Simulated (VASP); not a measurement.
# AgB: a set of VASP runs, part 2 of 4

How do the results for AgB move with the method? The cell is invented: other elements were put on sites of a known structure type. It may not be a known or stable phase.

VASP 6.6.1, plane waves and PAW; the level of theory is named at each step.

Still holding for the runs below: The k-mesh is coarse for a metal.

So far, pressure (GPa): step 2 (relaxation of the start cell) -0.0581; step 3 (k-mesh 8×8×8) 0.0421.

The database entry behind the starting cell differs from later determinations by our own check (about 0.35 % long), so it need not match the best structure at ambient conditions.

## 4. Reference run

Level of this step: PBE; plane waves and PAW (Ag, B); invented cell (VASP).

A single point writes out density, ELF and potential.

Input file INCAR:

```
SYSTEM = AgB
PREC = Accurate
ENCUT = 420
EDIFF = 1E-06
NELM = 100
ISMEAR = -1
SIGMA = 0.05
LREAL = .FALSE.
ALGO = Normal
GGA = PE
LORBIT = 11
LWAVE = .FALSE.
LCHARG = .TRUE.
ISIF = 2
LELF = .TRUE.
LVHAR = .TRUE.
```

Input file POSCAR:

```
AgB
1.0
    2.8973940404      0.0000000000      0.0000000000
    0.0000000000      2.8973940404      0.0000000000
    0.0000000000      0.0000000000      2.8973940404
Ag B
1 1
Direct
    0.0000000000      0.0000000000      0.0000000000
    0.5000000000      0.5000000000      0.5000000000
```

Input file KPOINTS:

```
Automatic mesh
0
Gamma
8 8 8
0 0 0
```

Potentials, in the order of the species: Ag and B (PBE family, release 64).

The run is started by

```
> mpirun -np 1 vasp_std
```

The program printed:

```text
[... set-up lines as in an earlier step ...]
 entering main loop
       N       E                     dE             d eps       ncg     rms          rms(c)
DAV:   1     0.448720893615E+02    0.44872E+02   -0.63385E+03   874   0.100E+03
DAV:   2    -0.700963786063E+01   -0.51882E+02   -0.48968E+02   836   0.198E+02
DAV:   3    -0.784343445307E+01   -0.83380E+00   -0.82593E+00   887   0.263E+01
DAV:   4    -0.784577686348E+01   -0.23424E-02   -0.23417E-02   851   0.153E+00
DAV:   5    -0.784579131272E+01   -0.14449E-04   -0.14449E-04   887   0.119E-01    0.103E+01
DAV:   6    -0.677373144834E+01    0.10721E+01   -0.95212E+00   802   0.348E+01    0.900E+00
DAV:   7    -0.665925202407E+01    0.11448E+00   -0.55280E-01   782   0.942E+00    0.423E+00
DAV:   8    -0.664727058606E+01    0.11981E-01   -0.29919E-02   827   0.183E+00    0.694E-01
DAV:   9    -0.664495898144E+01    0.23116E-02   -0.68297E-03   827   0.103E+00    0.815E-02
DAV:  10    -0.664495206654E+01    0.69149E-05   -0.40475E-04   857   0.177E-01    0.363E-02
DAV:  11    -0.664495087935E+01    0.11872E-05   -0.14866E-05   869   0.452E-02    0.164E-02
DAV:  12    -0.664494902325E+01    0.18561E-05   -0.24205E-06   830   0.122E-02    0.295E-03
DAV:  13    -0.664494884254E+01    0.18072E-06   -0.33832E-07   433   0.633E-03
   1 F= -.66449488E+01 E0= -.66406586E+01  d E =-.858051E-02
```

Elapsed: 19 s, on 1 MPI rank of AMD EPYC 7R43, shared host; peak memory 0.09 GiB.

Parts of OUTCAR (step 4):

```text
  LATTYP: Found a simple cubic cell.
 ALAT       =     2.8973940404

The static configuration has the point symmetry O_h .

 Found     35 irreducible k-points:

   ENCUT  =  420.0 eV  30.87 Ry    5.56 a.u.   4.84  4.84  4.84*2*pi/ulx,y,z

   NELECT =      14.0000    total number of electrons

 E-fermi :   8.6751

 k-point     1 :       0.0000    0.0000    0.0000
  band No.  band energies     occupation
    ...
      2       1.9053      2.00000
      3       1.9053      2.00000
      4       4.1004      2.00000
      5       4.1004      2.00000
      6       4.1004      2.00000
      7      10.6012      0.00000
      8      10.6012      0.00000
      9      10.6012      0.00000
     10      17.0734      0.00000
     11      20.9503      0.00000

 k-point     2 :       0.1250    0.0000    0.0000
  band No.  band energies     occupation
    ...
      2       1.9497      2.00000
      3       2.0095      2.00000
      4       3.9018      2.00000
      5       3.9018      2.00000
      6       4.1140      2.00000
      7       9.5792      0.00000
      8      10.9903      0.00000
      9      10.9903      0.00000
     10      17.4976      0.00000
     11      20.7526      0.00000

  Total       -0.0002415     -0.0002415     -0.0002415      0.0000000     -0.0000000      0.0000000
  in kB       -0.0159068     -0.0159068     -0.0159068      0.0000000     -0.0000000      0.0000000
  external PRESSURE =      -0.0159068 kB  Pullay stress =       0.0000000 kB

  energy-cutoff  :      420.00
  volume of cell :       24.32
      direct lattice vectors                 reciprocal lattice vectors
     2.897394040  0.000000000  0.000000000     0.345137729  0.000000000  0.000000000
     0.000000000  2.897394040  0.000000000     0.000000000  0.345137729  0.000000000
     0.000000000  0.000000000  2.897394040     0.000000000  0.000000000  0.345137729

 POSITION                                       TOTAL-FORCE (eV/Angst)
 -----------------------------------------------------------------------------------
      0.00000      0.00000      0.00000         0.000000      0.000000      0.000000
      1.44870      1.44870      1.44870         0.000000      0.000000      0.000000
 -----------------------------------------------------------------------------------
    total drift:                               -0.000000      0.000000     -0.000000

  FREE ENERGIE OF THE ION-ELECTRON SYSTEM (eV)
  ---------------------------------------------------
  free  energy   TOTEN  =        -6.6449488425 eV

  energy  without entropy=       -6.6363683331  energy(sigma->0) =       -6.64065859

 total charge
# of ion       s       p       d       tot
------------------------------------------
    1        0.421   0.466   9.075   9.963
    2        0.723   0.773   0.000   1.496
--------------------------------------------------
tot          1.144   1.239   9.075  11.459

[... 4 parts as in an earlier step ...]

[... 6 further parts left out ...]
```

This step gave:

- SCF cycles: 13
- Fermi energy: 8.675 eV
- pressure: -0.001591 GPa

ELF in the ac plane at fractional y = 0.000, with atoms of Ag within 0.2 Å of it. It is the smooth field of the valence electrons, not physical close to the nuclei.

Values, 15 rows by 15 columns:
```
0.00 0.00 0.01 0.11 0.25 0.27 0.18 0.15 0.15 0.18 0.27 0.25 0.11 0.01 0.00
0.01 0.01 0.05 0.17 0.27 0.24 0.17 0.16 0.16 0.17 0.24 0.27 0.17 0.05 0.01
0.09 0.11 0.17 0.24 0.26 0.20 0.17 0.18 0.18 0.17 0.20 0.26 0.24 0.17 0.11
0.25 0.25 0.27 0.26 0.22 0.18 0.19 0.21 0.21 0.19 0.18 0.22 0.26 0.27 0.25
0.28 0.27 0.24 0.20 0.18 0.19 0.22 0.23 0.23 0.22 0.19 0.18 0.20 0.24 0.27
0.19 0.18 0.17 0.17 0.19 0.22 0.24 0.25 0.25 0.24 0.22 0.19 0.17 0.17 0.18
0.15 0.15 0.16 0.18 0.21 0.23 0.25 0.26 0.26 0.25 0.23 0.21 0.18 0.16 0.15
0.15 0.15 0.16 0.18 0.21 0.23 0.25 0.26 0.26 0.25 0.23 0.21 0.18 0.16 0.15
0.19 0.18 0.17 0.17 0.19 0.22 0.24 0.25 0.25 0.24 0.22 0.19 0.17 0.17 0.18
0.28 0.27 0.24 0.20 0.18 0.19 0.22 0.23 0.23 0.22 0.19 0.18 0.20 0.24 0.27
0.25 0.25 0.27 0.26 0.22 0.18 0.19 0.21 0.21 0.19 0.18 0.22 0.26 0.27 0.25
0.09 0.11 0.17 0.24 0.26 0.20 0.17 0.18 0.18 0.17 0.20 0.26 0.24 0.17 0.11
0.01 0.01 0.05 0.17 0.27 0.24 0.17 0.16 0.16 0.17 0.24 0.27 0.17 0.05 0.01
0.00 0.00 0.01 0.11 0.25 0.27 0.18 0.15 0.15 0.18 0.27 0.25 0.11 0.01 0.00
0.01 0.00 0.01 0.09 0.25 0.28 0.19 0.15 0.15 0.19 0.28 0.25 0.09 0.01 0.00
```
Columns run along a (2.9 Å), rows up along c (2.9 Å). Atoms in or near the plane, at fractional coordinates: Ag at (0.00, 0.00).

Electrostatic potential energy in the ac plane at fractional y = 0.000, with atoms of Ag within 0.2 Å of it. With pseudopotentials it is smooth inside the atoms' cores, unlike the true potential.

Ten even steps from '_' (-69 eV) to '@' (2 eV):
```
______::++##@@@@@@@@##++::____
____..--**%%@@@@@@@@%%**--..__
::::--++##@@@@@@@@@@@@##++--::
==++**##@@@@@@@@@@@@@@@@##**++
####%%@@@@@@@@@@@@@@@@@@@@%%##
@@@@@@@@@@@@@@@@@@@@@@@@@@@@@@
@@@@@@@@@@@@@@@@@@@@@@@@@@@@@@
@@@@@@@@@@@@@@@@@@@@@@@@@@@@@@
@@@@@@@@@@@@@@@@@@@@@@@@@@@@@@
####%%@@@@@@@@@@@@@@@@@@@@%%##
==++**##@@@@@@@@@@@@@@@@##**++
::::--++##@@@@@@@@@@@@##++--::
____..--**%%@@@@@@@@%%**--..__
______::++##@@@@@@@@##++::____
______::==##@@@@@@@@##==::____
```
Columns run along a (2.9 Å; values clipped at the 3rd and 97th percentile), rows up along c (2.9 Å). Atoms in or near the plane, at fractional coordinates: Ag at (0.00, 0.00).

Valence density in the ac plane at fractional y = 0.000, with atoms of Ag within 0.2 Å of it. It is the smooth field of the valence electrons, not physical close to the nuclei.

Values in e/Å³, 15 rows by 15 columns:
```
6.8 6.1 4.5 2.8 1.4 0.6 0.3 0.2 0.2 0.3 0.6 1.4 2.8 4.5 6.1
5.0 4.5 3.3 2.0 1.0 0.5 0.3 0.2 0.2 0.3 0.5 1.0 2.0 3.3 4.5
3.1 2.8 2.0 1.2 0.6 0.3 0.2 0.2 0.2 0.2 0.3 0.6 1.2 2.0 2.8
1.5 1.4 1.0 0.6 0.4 0.3 0.2 0.2 0.2 0.2 0.3 0.4 0.6 1.0 1.4
0.6 0.6 0.5 0.3 0.3 0.2 0.2 0.2 0.2 0.2 0.2 0.3 0.3 0.5 0.6
0.3 0.3 0.3 0.2 0.2 0.2 0.2 0.2 0.2 0.2 0.2 0.2 0.2 0.3 0.3
0.2 0.2 0.2 0.2 0.2 0.2 0.2 0.2 0.2 0.2 0.2 0.2 0.2 0.2 0.2
0.2 0.2 0.2 0.2 0.2 0.2 0.2 0.2 0.2 0.2 0.2 0.2 0.2 0.2 0.2
0.3 0.3 0.3 0.2 0.2 0.2 0.2 0.2 0.2 0.2 0.2 0.2 0.2 0.3 0.3
0.6 0.6 0.5 0.3 0.3 0.2 0.2 0.2 0.2 0.2 0.2 0.3 0.3 0.5 0.6
1.5 1.4 1.0 0.6 0.4 0.3 0.2 0.2 0.2 0.2 0.3 0.4 0.6 1.0 1.4
3.1 2.8 2.0 1.2 0.6 0.3 0.2 0.2 0.2 0.2 0.3 0.6 1.2 2.0 2.8
5.0 4.5 3.3 2.0 1.0 0.5 0.3 0.2 0.2 0.3 0.5 1.0 2.0 3.3 4.5
6.8 6.1 4.5 2.8 1.4 0.6 0.3 0.2 0.2 0.3 0.6 1.4 2.8 4.5 6.1
7.7 6.8 5.0 3.1 1.5 0.6 0.3 0.2 0.2 0.3 0.6 1.5 3.1 5.0 6.8
```
Columns run along a (2.9 Å), rows up along c (2.9 Å). Atoms in or near the plane, at fractional coordinates: Ag at (0.00, 0.00).

In this run the pressure is 0.00 GPa, small enough to go on.

## 5. Volume scan with r2SCAN + D4

This step: r2SCAN with D4, spin-polarised from a ferromagnetic start; plane waves and PAW (Ag, B); invented cell (VASP 6.6.1).

An equation of state needs energies on both sides of the minimum, all on one mesh and cutoff. r2SCAN adds the kinetic-energy density, costs more than a GGA and is run with LASPH. A dispersion term adds the long-range attraction that semilocal functionals lack. D4 lets the coefficients depend on atomic charges too.

Input file INCAR:

```
SYSTEM = AgB
PREC = Accurate
ENCUT = 420
EDIFF = 1E-06
NELM = 100
ISMEAR = 0
SIGMA = 0.05
LREAL = .FALSE.
ALGO = Normal
METAGGA = R2SCAN
IVDW = 13
VDW_S6 = 1
VDW_S8 = 0.6018749
VDW_A1 = 0.51559235
VDW_A2 = 5.77342911
LASPH = .TRUE.
ISPIN = 2
MAGMOM = 0.5 0
LMAXMIX = 4
LORBIT = 11
LWAVE = .FALSE.
LCHARG = .FALSE.
ISIF = 2
```

Input file POSCAR:

```
AgB
1.0
    2.8382469535      0.0000000000      0.0000000000
    0.0000000000      2.8382469535      0.0000000000
    0.0000000000      0.0000000000      2.8382469535
Ag B
1 1
Direct
    0.0000000000      0.0000000000      0.0000000000
    0.5000000000      0.5000000000      0.5000000000
```

KPOINTS is that of step 4.

The run is started by

```
> mpirun -np 1 vasp_std
```

The program printed:

```text
[banner, memory and clock lines left out]
running    1 mpi-ranks, on    1 nodes
 distrk:  each k-point on    1 cores,    1 groups
 distr:  one band on    1 cores,    1 groups

 POSCAR found type information on POSCAR AgB
 POSCAR found :  2 types and       2 ions
|                                                                             |
|               ----> ADVICE to this user running VASP <----                  |
|                                                                             |
|     You enforced a specific xc type in the INCAR file but a different       |
|     [... a line on the potential file left out ...]
|     I HOPE YOU KNOW WHAT YOU ARE DOING!                                     |
|                                                                             |

 LDA part: xc-table for (None), standard interpolation
 POSCAR, INCAR and KPOINTS ok, starting setup
 FFT: planning ... GRIDC
 FFT: planning ... GRID_SOFT
 FFT: planning ... GRID
 WAVECAR not read
 entering main loop
       N       E                     dE             d eps       ncg     rms          rms(c)
DAV:   1     0.305259604093E+02    0.30526E+02   -0.61968E+03  1572   0.997E+02
DAV:   2    -0.294002484803E+02   -0.59926E+02   -0.56754E+02  1648   0.216E+02
DAV:   3    -0.304559232946E+02   -0.10557E+01   -0.10492E+01  1792   0.303E+01
DAV:   4    -0.304602018649E+02   -0.42786E-02   -0.42777E-02  1709   0.206E+00
DAV:   5    -0.304602432176E+02   -0.41353E-04   -0.41353E-04  1780   0.201E-01    0.129E+01
DAV:   6    -0.258862701458E+02    0.45740E+01   -0.13970E+01  1552   0.469E+01    0.110E+01
DAV:   7    -0.257506464546E+02    0.13562E+00   -0.71184E-01  1567   0.111E+01    0.553E+00
DAV:   8    -0.257456272306E+02    0.50192E-02   -0.12097E-01  1682   0.433E+00    0.863E-01
DAV:   9    -0.257393995917E+02    0.62276E-02   -0.13654E-02  1627   0.153E+00    0.336E-01
DAV:  10    -0.257384710185E+02    0.92857E-03   -0.53737E-03  1684   0.857E-01    0.639E-02
DAV:  11    -0.257386329351E+02   -0.16192E-03   -0.50922E-04  1684   0.243E-01    0.485E-02
DAV:  12    -0.257386342354E+02   -0.13003E-05   -0.18930E-05  1702   0.545E-02    0.374E-02
DAV:  13    -0.257386167647E+02    0.17471E-04   -0.69926E-05  1659   0.979E-02    0.824E-03
DAV:  14    -0.257386161853E+02    0.57941E-06   -0.78819E-06  1699   0.325E-02
   1 F= -.26099678E+02 E0= -.26098438E+02  d E =-.248097E-02  mag=    -0.0211
```

Elapsed: 2.3 min, on 1 MPI rank; peak memory 0.11 GiB.

OUTCAR, selected parts (step 5):

```text
   ENCUT  =  420.0 eV  30.87 Ry    5.56 a.u.   4.74  4.74  4.74*2*pi/ulx,y,z

   NELECT =      14.0000    total number of electrons

 E-fermi :   9.5316

 spin component 1
 k-point     1 :       0.0000    0.0000    0.0000
  band No.  band energies     occupation
    ...
      2       2.0263      1.00000
      3       2.0263      1.00000
      4       4.5491      1.00000
      5       4.5491      1.00000
      6       4.5491      1.00000
      7      11.6815      0.00000
      8      11.6815      0.00000
      9      11.6815      0.00000
     10      19.4798      0.00000
     11      22.6375      0.00000

 k-point     2 :       0.1250    0.0000    0.0000
  band No.  band energies     occupation
    ...
      2       2.0784      1.00000
      3       2.1415      1.00000
      4       4.3171      1.00000
      5       4.3171      1.00000
      6       4.5654      1.00000
      7      10.5533      0.00000
      8      12.1322      0.00000
      9      12.1322      0.00000
     10      19.8975      0.00000
     11      22.3885      0.00000

  DFT-D4 for vdW energy calculation

  Edisp (eV):   -0.36106

  Total       0.88571     0.88571     0.88571    -0.00000    -0.00000    -0.00000
  in kB      62.06552    62.06552    62.06552    -0.00000    -0.00000    -0.00000
  external pressure =       62.07 kB  Pullay stress =        0.00 kB

 POSITION                                       TOTAL-FORCE (eV/Angst)
 -----------------------------------------------------------------------------------
      0.00000      0.00000      0.00000         0.000000      0.000000      0.000000
      1.41912      1.41912      1.41912         0.000000      0.000000      0.000000
 -----------------------------------------------------------------------------------
    total drift:                               -0.000000      0.000000     -0.000000

  FREE ENERGIE OF THE ION-ELECTRON SYSTEM (eV)
  ---------------------------------------------------
  free  energy   TOTEN  =       -26.0996782511 eV

  energy  without entropy=      -26.0971972792  energy(sigma->0) =      -26.09843777

 magnetization (x)
# of ion       s       p       d       tot
------------------------------------------
    1        0.000  -0.002  -0.003  -0.005
    2       -0.002  -0.007   0.000  -0.009
--------------------------------------------------
tot         -0.002  -0.009  -0.003  -0.014

[... 4 parts as in an earlier step ...]

[... 17 further parts left out ...]
```

The PAW data sets were made with PBE, which is usual practice but a small mismatch for other functionals. The scan keeps the cell's shape and the fractional positions fixed. Dispersion corrections of this kind ignore metallic screening and tend to overbind metals.

This step gave:

| Item | Value |
| --- | --- |
| SCF cycles | 14 |
| free energy (TOTEN) | -26.10 eV |
| energy at zero smearing | -26.10 eV |
| Fermi energy | 9.532 eV |
| pressure | 6.207 GPa |
| moment of the cell, from the last line of the log | -0.0211 μB |

Spin moment in the PAW sphere by atom:

```tsv
atom	spin moment in the PAW sphere (μB)
Ag1	-0.0050
B2	-0.0090
```

The pressure here is 6.21 GPa.

## 6. Volume scan with r2SCAN + D4 (run 2)

INCAR is that of step 5.

Input file POSCAR:

```
AgB
1.0
    2.8582352666      0.0000000000      0.0000000000
    0.0000000000      2.8582352666      0.0000000000
    0.0000000000      0.0000000000      2.8582352666
Ag B
1 1
Direct
    0.0000000000      0.0000000000      0.0000000000
    0.5000000000      0.5000000000      0.5000000000
```

KPOINTS is that of step 5.

The run is started by

```
> mpirun -np 1 vasp_std
```

The program printed:

```text
[banner, memory and clock lines left out]
running    1 mpi-ranks, on    1 nodes
 distrk:  each k-point on    1 cores,    1 groups
 distr:  one band on    1 cores,    1 groups

 POSCAR found type information on POSCAR AgB
 POSCAR found :  2 types and       2 ions
 [... a notice as in an earlier step ...]

 LDA part: xc-table for (None), standard interpolation
 POSCAR, INCAR and KPOINTS ok, starting setup
 FFT: planning ... GRIDC
 FFT: planning ... GRID_SOFT
 FFT: planning ... GRID
 WAVECAR not read
 entering main loop
       N       E                     dE             d eps       ncg     rms          rms(c)
DAV:   1     0.306010197529E+02    0.30601E+02   -0.61722E+03  1612   0.991E+02
DAV:   2    -0.294430744797E+02   -0.60044E+02   -0.56871E+02  1701   0.217E+02
DAV:   3    -0.304574584533E+02   -0.10144E+01   -0.10106E+01  1788   0.298E+01
DAV:   4    -0.304612085634E+02   -0.37501E-02   -0.37493E-02  1717   0.198E+00
DAV:   5    -0.304612487639E+02   -0.40201E-04   -0.40201E-04  1789   0.198E-01    0.123E+01
DAV:   6    -0.259093075287E+02    0.45519E+01   -0.13962E+01  1570   0.467E+01    0.107E+01
DAV:   7    -0.257714115731E+02    0.13790E+00   -0.71282E-01  1552   0.111E+01    0.533E+00
DAV:   8    -0.257666112008E+02    0.48004E-02   -0.12506E-01  1680   0.439E+00    0.864E-01
DAV:   9    -0.257609235841E+02    0.56876E-02   -0.12766E-02  1603   0.148E+00    0.323E-01
DAV:  10    -0.257599969959E+02    0.92659E-03   -0.53191E-03  1699   0.849E-01    0.534E-02
DAV:  11    -0.257601403502E+02   -0.14335E-03   -0.52869E-04  1687   0.248E-01    0.466E-02
DAV:  12    -0.257601462766E+02   -0.59264E-05   -0.17457E-05  1717   0.518E-02    0.359E-02
DAV:  13    -0.257601323601E+02    0.13917E-04   -0.60453E-05  1668   0.914E-02    0.667E-03
DAV:  14    -0.257601318364E+02    0.52369E-06   -0.63472E-06  1687   0.293E-02
   1 F= -.26113415E+02 E0= -.26112379E+02  d E =-.207074E-02  mag=    -0.0000
```

Elapsed: 2.1 min, on 1 MPI rank; peak memory 0.1 GiB.

From OUTCAR (step 6):

```text
   ENCUT  =  420.0 eV  30.87 Ry    5.56 a.u.   4.78  4.78  4.78*2*pi/ulx,y,z

   NELECT =      14.0000    total number of electrons

 E-fermi :   9.2270

 spin component 1
 k-point     1 :       0.0000    0.0000    0.0000
  band No.  band energies     occupation
    ...
      2       1.8698      1.00000
      3       1.8698      1.00000
      4       4.2979      1.00000
      5       4.2979      1.00000
      6       4.2979      1.00000
      7      11.3624      0.00000
      8      11.3624      0.00000
      9      11.3624      0.00000
     10      18.8604      0.00000
     11      22.2042      0.00000

 k-point     2 :       0.1250    0.0000    0.0000
  band No.  band energies     occupation
    ...
      2       1.9199      1.00000
      3       1.9811      1.00000
      4       4.0755      1.00000
      5       4.0755      1.00000
      6       4.3135      1.00000
      7      10.2378      0.00000
      8      11.7992      0.00000
      9      11.7992      0.00000
     10      19.2920      0.00000
     11      21.9767      0.00000

  DFT-D4 for vdW energy calculation

  Edisp (eV):   -0.35328

  Total       0.37680     0.37680     0.37680     0.00000     0.00000     0.00000
  in kB      25.85408    25.85408    25.85408     0.00000     0.00000     0.00000
  external pressure =       25.85 kB  Pullay stress =        0.00 kB

 POSITION                                       TOTAL-FORCE (eV/Angst)
 -----------------------------------------------------------------------------------
      0.00000      0.00000      0.00000         0.000000      0.000000      0.000000
      1.42912      1.42912      1.42912         0.000000      0.000000      0.000000
 -----------------------------------------------------------------------------------
    total drift:                               -0.000000      0.000000     -0.000000

  FREE ENERGIE OF THE ION-ELECTRON SYSTEM (eV)
  ---------------------------------------------------
  free  energy   TOTEN  =       -26.1134148048 eV

  energy  without entropy=      -26.1113440663  energy(sigma->0) =      -26.11237944

 magnetization (x)
# of ion       s       p       d       tot
------------------------------------------
    1        0.000   0.000  -0.000   0.000
    2        0.000  -0.000   0.000  -0.000
--------------------------------------------------
tot          0.000  -0.000  -0.000   0.000

[... 4 parts as in an earlier step ...]

[... 17 further parts left out ...]
```

This step gave:

```
free energy (TOTEN)     : -26.11 eV
energy at zero smearing : -26.11 eV
Fermi energy            : 9.227 eV
pressure                : 2.585 GPa
```

The pressure falls from 6.21 to 2.59 GPa.

The run ends at a pressure of 2.59 GPa.

[end of part 2 of 4]

[Lines on the potential files, build, host, timing and source positions are cut from VASP's logs without a mark.]

[Logs are printed without paths, hosts, clocks, repeated set-up lines and the standing remarks that a program may print on its own settings, such as how far it seeks lower states.]

[Hosts, paths, dates, database ids (printed as entryN), source tags and the programs' standing remarks are cut or masked in the printed files.]

[A measured line is paired with the nearest computed mode of its activity, which favours agreement.]

[In band tables of VASP the shares of atoms and orbitals are scaled to a sum of 1 inside the atoms' spheres.]
